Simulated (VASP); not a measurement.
# Sb2Os (Pnnm) in VASP: notebook

Sb2Os is run at these levels: r2SCAN; tasks: single point.

All numbers are computed with VASP 6.6.1; they aren't measurements. Logs are shortened: lines on timing, memory, paths and dates and some standing lists are left out, and cuts for length are marked.

## 1. The cell of the first run

It takes space group Pnnm (No. 58, orthorhombic). Conventional cell: a = 5.931 Å, b = 6.676 Å, c = 3.206 Å, α = 90.00°, β = 90.00°, γ = 90.00°. Os (site symmetry 2/m) has 6 Sb at 2.63 to 2.64 Å and 2 Os at 3.21 Å within 3.5 Å. Sb (site symmetry m) has 3 Os at 2.63 to 2.64 Å and 3 Sb at 2.88 to 3.21 Å within 3.5 Å.

## 2. Single point, r2SCAN

File POSCAR:

```
Sb2Os
1.0
    5.9313120600      0.0000000000      0.0000000000
    0.0000000000      6.6762827000      0.0000000000
    0.0000000000      0.0000000000      3.2056100600
Os Sb
2 4
Direct
    0.0000000000      0.0000000000      0.0000000000
    0.5000000000      0.5000000000      0.5000000000
    0.1848000000      0.3596000000      0.0000000000
    0.8152000000      0.6404000000      0.0000000000
    0.6848000000      0.1404000000      0.5000000000
    0.3152000000      0.8596000000      0.5000000000
```

File INCAR.step1:

```
PREC     = Accurate       # precision mode
ENCUT    = 520            # plane-wave cutoff, eV
ISMEAR   = -1             # smearing method
SIGMA    = 0.1            # smearing width, eV
LREAL    = False          # projectors in reciprocal space
LASPH    = True           # aspherical terms in the spheres
NELM     = 100            # most SCF steps
NBANDS   = 27             # bands
GGA      = PE             # functional
ALGO     = Normal         # electronic algorithm
EDIFF    = 1E-4           # SCF threshold, eV
LWAVE    = True           # write WAVECAR
LCHARG   = False          # write CHGCAR
```

File INCAR.step2:

```
PREC     = Accurate       # precision mode
ENCUT    = 520            # plane-wave cutoff, eV
EDIFF    = 1E-6           # SCF threshold, eV
ISMEAR   = -1             # smearing method
SIGMA    = 0.1            # smearing width, eV
LREAL    = False          # projectors in reciprocal space
LASPH    = True           # aspherical terms in the spheres
NELM     = 100            # most SCF steps
ALGO     = Normal         # electronic algorithm
ISIF     = 2              # what is computed and relaxed
LWAVE    = False          # write WAVECAR
LCHARG   = False          # write CHGCAR
METAGGA  = R2SCAN         # meta-GGA
LMIXTAU  = True         
NBANDS   = 27             # bands
ISTART   = 1
```

File KPOINTS:

```
regular mesh
0
Gamma
  3 3 6
```

Potentials or basis: VASP PAW PBE potentials, release 64 (Os, Sb).

The run is started by

```sh
$ cat potpaw_PBE.64/Os/POTCAR potpaw_PBE.64/Sb/POTCAR > POTCAR
$ cp INCAR.step1 INCAR
$ mpirun -np 1 vasp_std > vasp.out
$ cp INCAR.step2 INCAR
$ mpirun -np 1 vasp_std > vasp.out
```

OUTCAR:

```text
PREC = Accurate
   ENCUT = 520
   EDIFF = 1E-6
   ISMEAR = -1
   LREAL = False
   LASPH = True
   NELM = 100
   ISIF = 2
   METAGGA = R2SCAN
   ISTART = 1

 ion  position               nearest neighbor table
   1  0.000  0.000  0.000-   5 2.63   6 2.63   5 2.63   6 2.63   3 2.64   4 2.64
   2  0.500  0.500  0.500-   3 2.63   4 2.63   3 2.63   4 2.63   5 2.64   6 2.64
   3  0.185  0.360  0.000-   2 2.63   2 2.63   1 2.64   4 2.88   5 3.68   5 3.68   5 3.68   5 3.68
                             6 3.78   6 3.78   6 3.78   6 3.78
   4  0.815  0.640  0.000-   2 2.63   2 2.63   1 2.64   3 2.88   6 3.68   6 3.68   6 3.68   6 3.68
                             5 3.78   5 3.78   5 3.78   5 3.78
   5  0.685  0.140  0.500-   1 2.63   1 2.63   2 2.64   6 2.88   3 3.68   3 3.68   3 3.68   3 3.68
                             4 3.78   4 3.78   4 3.78   4 3.78
   6  0.315  0.860  0.500-   1 2.63   1 2.63   2 2.64   5 2.88   4 3.68   4 3.68   4 3.68   4 3.68
                             3 3.78   3 3.78   3 3.78   3 3.78

  LATTYP: Found a simple orthorhombic cell.
 ALAT       =     3.2056100600
 B/A-ratio  =     1.8502911923
 C/A-ratio  =     2.0826870939

  Lattice vectors:

 A1 = (   0.0000000000,   0.0000000000,   3.2056100600)
 A2 = (   5.9313120600,   0.0000000000,   0.0000000000)
 A3 = (   0.0000000000,   6.6762827000,   0.0000000000)

Analysis of symmetry for initial positions (statically):
=====================================================================
 Subroutine PRICEL returns:
 Original cell was already a primitive cell.

 Routine SETGRP: Setting up the symmetry group for a
 simple orthorhombic supercell.

 Subroutine GETGRP returns: Found  8 space group operations
 (whereof  4 operations were pure point group operations)
 out of a pool of  8 trial point group operations.

The static configuration has the point symmetry C_2h.
 The point group associated with its full space group is D_2h.

Analysis of symmetry for dynamics (positions and initial velocities):
=====================================================================
 Subroutine PRICEL returns:
 Original cell was already a primitive cell.

 Routine SETGRP: Setting up the symmetry group for a
 simple orthorhombic supercell.

 Subroutine GETGRP returns: Found  8 space group operations
 (whereof  4 operations were pure point group operations)
 out of a pool of  8 trial point group operations.

The dynamic configuration has the point symmetry C_2h.
 The point group associated with its full space group is D_2h.

 Subroutine INISYM returns: Found  8 space group operations
 (whereof  4 operations are pure point group operations),
 and found     1 'primitive' translations

----------------------------------------------------------------------------------------

                                     Primitive cell

  volume of cell :     126.9393

  direct lattice vectors                    reciprocal lattice vectors
     5.931312060  0.000000000  0.000000000     0.168596761  0.000000000  0.000000000
     0.000000000  6.676282700  0.000000000     0.000000000  0.149783951  0.000000000
     0.000000000  0.000000000  3.205610060     0.000000000  0.000000000  0.311953101

  length of vectors
     5.931312060  6.676282700  3.205610060     0.168596761  0.149783951  0.311953101

  position of ions in fractional coordinates (direct lattice)
     0.000000000  0.000000000  0.000000000
     0.500000000  0.500000000  0.500000000
     0.184800000  0.359600000  0.000000000
     0.815200000  0.640400000  0.000000000
     0.684800000  0.140400000  0.500000000
     0.315200000  0.859600000  0.500000000

  ion indices of the primitive-cell ions
   primitive index   ion index
                 1           1
                 2           2
                 3           3
                 4           4
                 5           5
                 6           6

----------------------------------------------------------------------------------------

 KPOINTS: regular mesh

Automatic generation of k-mesh.
 Grid dimensions read from file:
 generate k-points for:    3    3    6

 Generating k-lattice:

  Cartesian coordinates                     Fractional coordinates (reciprocal lattice)
     0.056198920  0.000000000  0.000000000     0.333333333  0.000000000  0.000000000
     0.000000000  0.049927984  0.000000000     0.000000000  0.333333333  0.000000000
     0.000000000  0.000000000  0.051992184     0.000000000  0.000000000  0.166666667

  Length of vectors
     0.056198920  0.049927984  0.051992184

  Shift w.r.t. Gamma in fractional coordinates (k-lattice)
     0.000000000  0.000000000  0.000000000

 Subroutine IBZKPT returns following result:
 ===========================================

 Found     16 irreducible k-points:

 Following reciprocal coordinates:
            Coordinates               Weight
  0.000000  0.000000  0.000000      1.000000
  0.333333  0.000000  0.000000      2.000000
  0.000000  0.333333  0.000000      2.000000
  0.333333  0.333333  0.000000      4.000000
  0.000000  0.000000  0.166667      2.000000
  0.333333  0.000000  0.166667      4.000000
[... 8 lines left out ...]
  0.000000  0.333333  0.500000      2.000000
  0.333333  0.333333  0.500000      4.000000
   k-points           NKPTS =     16   k-points in BZ     NKDIM =     16   number of bands    NBANDS=     27
   number of dos      NEDOS =    301   number of ions     NIONS =      6
   total plane-waves  NPLWV =  57600
   dimension x,y,z NGX =    48 NGY =   50 NGZ =   24
   dimension x,y,z NGXF=    96 NGYF=  100 NGZF=   48
   ions per type =               2   4
   NGX,Y,Z   is equivalent  to a cutoff of  13.45, 12.45, 12.45 a.u.
   NGXF,Y,Z  is equivalent  to a cutoff of  26.91, 24.90, 24.89 a.u.
 SYSTEM =  unknown system
   PREC   = accura    normal or accurate (medium, high low for compatibility)
   ISTART =      1    job   : 0-new  1-cont  2-samecut
   ICHARG =      0    charge: 1-file 2-atom 10-const
   ISPIN  =      1    spin polarized calculation?
   LNONCOLLINEAR =      F non collinear calculations
   LSORBIT =      F    spin-orbit coupling
   LASPH  =      T    aspherical Exc in radial PAW
   ENCUT  =  520.0 eV  38.22 Ry    6.18 a.u.  11.03 12.41  5.96*2*pi/ulx,y,z
   NELM   =    100;   NELMIN=  2; NELMDL=  0     # of ELM steps
   EDIFF  = 0.1E-05   stopping-criterion for ELM
   LREAL  =      F    real-space projection
   EDIFFG = 0.1E-04   stopping-criterion for IOM
   NSW    =      0    number of steps for IOM
   IBRION =     -1    ionic relax: 0-MD 1-quasi-New 2-CG
   NFREE  =      0    steps in history (QN), initial steepest desc. (CG)
   ISIF   =      2    stress and relaxation
   ISYM   =      2    0-nonsym 1-usesym 2-fastsym
   POTIM  = 0.5000    time-step for ionic-motion
   TEBEG  =    0.0;   TEEND  =   0.0 temperature during run
   PSTRESS=    0.0 pullay stress
   NELECT =      36.0000    total number of electrons
   NUPDOWN=      -1.0000    fix difference up-down
   EMIN   =  10.00;   EMAX   =-10.00  energy-range for DOS
   EFERMI =   0.00;   METHOD = LEGACY
   ISMEAR =    -1;   SIGMA  =   0.10  broadening in eV -4-tet -1-fermi 0-gaus
   EFERMI_NEDOS =   21; number of points for ismear=-14 and -15
   IALGO  =     38    algorithm
   IMIX   =      4    mixing-type and parameters
     AMIX     =   0.40;   BMIX     =  1.00
     AMIX_MAG =   1.60;   BMIX_MAG =  1.00
  volume/ion in A,a.u.               =      21.16       142.77
  Fermi-wavevector in a.u.,A,eV,Ry     =   1.075582  2.032556 15.740268  1.156877
  Thomas-Fermi vector in A             =   2.211443
   LORBIT       =      0    0 simple, 1 ext, 2 COOP (PROOUT), +10 PAW based schemes
   METAGGA = R2SCAN    functional components
   LHFCALC =     F    Hartree Fock is set to
   AEXX    =    0.0000 exact exchange contribution
   IVDW    =     0    specifies the selected vdW correction
   LEPSILON=     F    determine dielectric tensor
   LRPA    =     F    only Hartree local field effects (RPA)
 non-spin polarized calculation
  energy-cutoff  :      520.00
  volume of cell :      126.94
 maximum number of plane-waves:      3440
 NGX is ok and might be reduce to    48
   NGX = 23   NGY = 25   NGZ = 11

 number of electron      36.0000001 magnetization

 Free energy of the ion-electron system (eV)
  ---------------------------------------------------
  ext. energy  EPLUGINS =         0.00000000
  ---------------------------------------------------
  free energy    TOTEN  =      -209.22660010 eV

  energy without entropy =     -209.22034380  energy(sigma->0) =     -209.22347195

 E-fermi :   8.9860     XC(G=0): -11.9409

 val. band max:        8.5854969967   @ k =   0.0000   0.3333   0.1667
 cond. band min:       9.2956981634   @ k =   0.0000   0.0000   0.3333
 fundamental gap:      0.7102011667
 Fermi energy:         8.9860087049

 k-point     1 :       0.0000    0.0000    0.0000
  band No.  band energies     occupation
      1      -4.5377      2.00000
      2      -2.1853      2.00000
      3      -1.0778      2.00000
      4      -0.6840      2.00000
      5       1.7937      2.00000
      6       2.9651      2.00000
[... 19 lines left out ...]
     26      16.1322      0.00000
     27      16.4466      0.00000

 k-point     2 :       0.3333    0.0000    0.0000
  band No.  band energies     occupation
      1      -4.0025      2.00000
      2      -2.5645      2.00000
      3      -1.5888      2.00000
      4      -1.1896      2.00000
      5       2.5035      2.00000
      6       2.8336      2.00000
[... 19 lines left out ...]
     26      14.7794      0.00000
     27      15.4218      0.00000

 k-point     3 :       0.0000    0.3333    0.0000
  band No.  band energies     occupation
      1      -4.1411      2.00000
      2      -3.0782      2.00000
      3      -0.8259      2.00000
      4      -0.6840      2.00000
      5       2.2293      2.00000
      6       3.3124      2.00000
[... 354 lines left out ...]
      1      -0.7691      2.00000
      2      -0.7691      2.00000
      3       0.1502      2.00000
      4       0.1502      2.00000
      5       2.4022      2.00000
      6       2.4022      2.00000
[... 19 lines left out ...]
     26      13.5448      0.00000
     27      14.4530      0.00000

 k-point    16 :       0.3333    0.3333    0.5000
  band No.  band energies     occupation
      1      -1.0094      2.00000
      2      -0.9442      2.00000
      3       0.4925      2.00000
      4       0.7262      2.00000
      5       2.6102      2.00000
      6       2.7401      2.00000
[... 19 lines left out ...]
     26      13.5699      0.00000
     27      14.1542      0.00000

------------------------ aborting loop because EDIFF is reached ----------------------------------------

  FORCE on cell =-STRESS in cart. coord.  units (eV):
  Direction    XX          YY          ZZ          XY          YZ          ZX
  --------------------------------------------------------------------------------------
  -------------------------------------------------------------------------------------
  Total        3.6689393      2.2535942      3.7091305      0.0000000      0.0000000      0.0000000
  in kB       46.3078828     28.4439642     46.8151597      0.0000000      0.0000000      0.0000000
  external PRESSURE =      40.5223356 kB  Pullay stress =       0.0000000 kB

 VOLUME and BASIS-vectors are now :
 -----------------------------------------------------------------------------
  energy-cutoff  :      520.00
  volume of cell :      126.94
      direct lattice vectors                 reciprocal lattice vectors
     5.931312060  0.000000000  0.000000000     0.168596761  0.000000000  0.000000000
     0.000000000  6.676282700  0.000000000     0.000000000  0.149783951  0.000000000
     0.000000000  0.000000000  3.205610060     0.000000000  0.000000000  0.311953101

 POSITION                                       TOTAL-FORCE (eV/Angst)
 -----------------------------------------------------------------------------------
      0.00000      0.00000      0.00000        -0.000000      0.000000      0.000000
      2.96566      3.33814      1.60281        -0.000000      0.000000      0.000000
      1.09611      2.40079      0.00000        -0.403997     -0.150185     -0.000000
      4.83521      4.27549      0.00000         0.403997      0.150185      0.000000
      4.06176      0.93735      1.60281        -0.403997      0.150185     -0.000000
      1.86955      5.73893      1.60281         0.403997     -0.150185      0.000000
 -----------------------------------------------------------------------------------
    total drift:                                0.000000     -0.000000     -0.000000

  FREE ENERGIE OF THE ION-ELECTRON SYSTEM (eV)
  ---------------------------------------------------
  free  energy   TOTEN  =      -209.2266001013 eV

  energy  without entropy=     -209.2203438044  energy(sigma->0) =     -209.22347195
```

Run time: 76 s. Hardware: 1 thread of Intel Xeon 6975P-C (Granite Rapids), shared host; peak memory 0.26 GiB.

Results:

```
Free energy            : -209.2266 eV
Pressure               : 4.1 GPa
Largest force          : 0.431 eV/Å
Band gap on the k mesh : 0.71 eV, indirect (least direct gap 1.18 eV)
```

Forces on the atoms (eV/Å):
```
Os   0.000  0.000  0.000
Os   0.000  0.000  0.000
Sb  -0.404 -0.150  0.000
Sb   0.404  0.150  0.000
Sb  -0.404  0.150  0.000
Sb   0.404 -0.150  0.000
```

Levels at points of the mesh, in eV from the valence-band top:
```tsv
k point	band 14	band 15	band 16	band 17	band 18	band 19	band 20	band 21	band 22	band 23
(0.00, 0.00, 0.00)	-1.80	-1.10	-0.51	-0.46	-0.33	2.42	2.86	3.84	4.27	4.84
(0.00, 0.00, 0.50)	-2.60	-1.47	-1.47	-0.59	-0.59	1.35	1.35	2.44	2.44	3.61
```

Caveat: the PAW data sets were made with another functional, which shifts forces and pressure a little; spin-orbit coupling is left out, which moves the levels of the heavy elements.

## 3. Single point, r2SCAN

POSCAR is that of step 2.

File INCAR.step1:

```
SYSTEM = Sb2Os
PREC     = Accurate       ! precision mode
ENCUT    = 520            ! plane-wave cutoff, eV
ISMEAR   = -1             ! smearing method
SIGMA    = 0.1            ! smearing width, eV
LREAL    = .False.        ! projectors in reciprocal space
LASPH    = .True.         ! aspherical terms in the spheres
NELM     = 100            ! most SCF steps
NBANDS   = 27             ! bands
GGA      = PE             ! functional
ALGO     = Normal         ! electronic algorithm
EDIFF    = 1E-4           ! SCF threshold, eV
LWAVE    = .True.         ! write WAVECAR
LCHARG   = .False.        ! write CHGCAR
```

File INCAR.step2:

```
SYSTEM = Sb2Os
PREC     = Accurate       ! precision mode
ENCUT    = 520            ! plane-wave cutoff, eV
EDIFF    = 1E-7           ! SCF threshold, eV
ISMEAR   = -1             ! smearing method
SIGMA    = 0.1            ! smearing width, eV
LREAL    = .False.        ! projectors in reciprocal space
LASPH    = .True.         ! aspherical terms in the spheres
NELM     = 100            ! most SCF steps
ALGO     = Normal         ! electronic algorithm
ISIF     = 2              ! what is computed and relaxed
LWAVE    = .False.        ! write WAVECAR
LCHARG   = .True.         ! write CHGCAR
METAGGA  = R2SCAN         ! meta-GGA
LMIXTAU  = .True.       
LELF     = .True.         ! ELF
LVHAR    = .True.       
NBANDS   = 27             ! bands
ISTART   = 1
```

File KPOINTS:

```
regular mesh
0
Gamma
  3 3 6
  0 0 0
```

Potentials or basis: VASP PAW PBE potentials, release 64 (Os, Sb).

The run is started by

```sh
$ cat potpaw_PBE.64/Os/POTCAR potpaw_PBE.64/Sb/POTCAR > POTCAR
$ cp INCAR.step1 INCAR
$ mpirun -np 1 vasp_std > vasp.out
$ cp INCAR.step2 INCAR
$ mpirun -np 1 vasp_std > vasp.out
```

Run time: 84 s. Hardware: 1 thread of Intel Xeon 6975P-C (Granite Rapids), shared host; peak memory 0.26 GiB.

Results (log left out):

* Free energy: -209.2266 eV
* Pressure: 4.1 GPa
* Largest force: 0.431 eV/Å
* Band gap on the k mesh: 0.71 eV, indirect (least direct gap 1.18 eV)

Forces on the atoms (eV/Å):
```
Os   0.000  0.000  0.000
Os   0.000  0.000  0.000
Sb  -0.404 -0.150  0.000
Sb   0.404  0.150  0.000
Sb  -0.404  0.150  0.000
Sb   0.404 -0.150  0.000
```

Stress tensor (GPa, compression positive):
```
4.63 0.00 0.00
0.00 2.84 0.00
0.00 0.00 4.68
```

Levels at points of the mesh, in eV from the valence-band top:
```tsv
k point	band 16	band 17	band 18	band 19	band 20	band 21
(0.00, 0.00, 0.00)	-0.51	-0.46	-0.33	2.42	2.86	3.84
(0.00, 0.00, 0.50)	-1.47	-0.59	-0.59	1.35	1.35	2.44
```

Caveat: the PAW data sets were made with another functional, which shifts forces and pressure a little; spin-orbit coupling is left out, which moves the levels of the heavy elements. A k mesh can miss the band edges.
